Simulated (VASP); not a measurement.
Set up this calculation in VASP 6.6.1, as the native input.

| Quantity | Value |
| --- | --- |
| Task | single point |
| Functional | PBE |
| Potentials or basis | VASP PAW PBE potentials, release 64 (Ba_sv, Hf_pv) |
| Cutoff | 520 eV |
| k mesh | 8 × 8 × 8 |
| Occupations | gaussian, width 0.1 eV |
| Spin | no spin polarisation |
| Dipole correction | no |
| Further INCAR settings | ALGO = Fast; EDIFF = 1e-07; NBANDS = 28 |

The structure of Ba3Hf lies in POSCAR:

```
Ba3Hf
1.0
    5.4155646829      0.0000000000      0.0000000000
    0.0000000000      5.4155646829      0.0000000000
    0.0000000000      0.0000000000      5.4155646829
Ba Hf
3 1
Direct
    0.5000000000      0.5000000000      0.0000000000
    0.5000000000      0.0000000000      0.5000000000
    0.0000000000      0.5000000000      0.5000000000
    0.0000000000      0.0000000000      0.0000000000
```

The cell comes from a database or a generator and needn't be the stable form of this composition.

The cell isn't the ideal one: Mg replaced by Ba, lengths x 1.223, strained and moved within the space group.

These files were run (other wordings do the same):

INCAR

```
SYSTEM = Ba3Hf
PREC = Accurate
ENCUT = 520
EDIFF = 1E-7
ISMEAR = 0
SIGMA = 0.1
LREAL = .False.
LASPH = .True.
NELM = 100
ALGO = Fast
ISIF = 2
LWAVE = .False.
LCHARG = .False.
GGA = PE
NBANDS = 28
```

KPOINTS

```
Automatic mesh
0
Gamma
  8 8 8
  0 0 0
```

Potentials or basis: VASP PAW PBE potentials, release 64 (Ba_sv, Hf_pv).

Command:

```sh
$ cat potpaw_PBE.64/Ba_sv/POTCAR potpaw_PBE.64/Hf_pv/POTCAR > POTCAR
$ mpirun -np 1 vasp_std > vasp.out
```

Results of the run:

```yaml
Pressure: 2.0 GPa
Band_gap_on_the_k_mesh: none (metal or under the smearing width)
```

Run time: 3.1 min on 1 thread of Intel(R) Xeon(R) Platinum 8259CL CPU @ 2.50GHz (Skylake/Cascade Lake), on a shared host, peak memory 0.33 GiB.
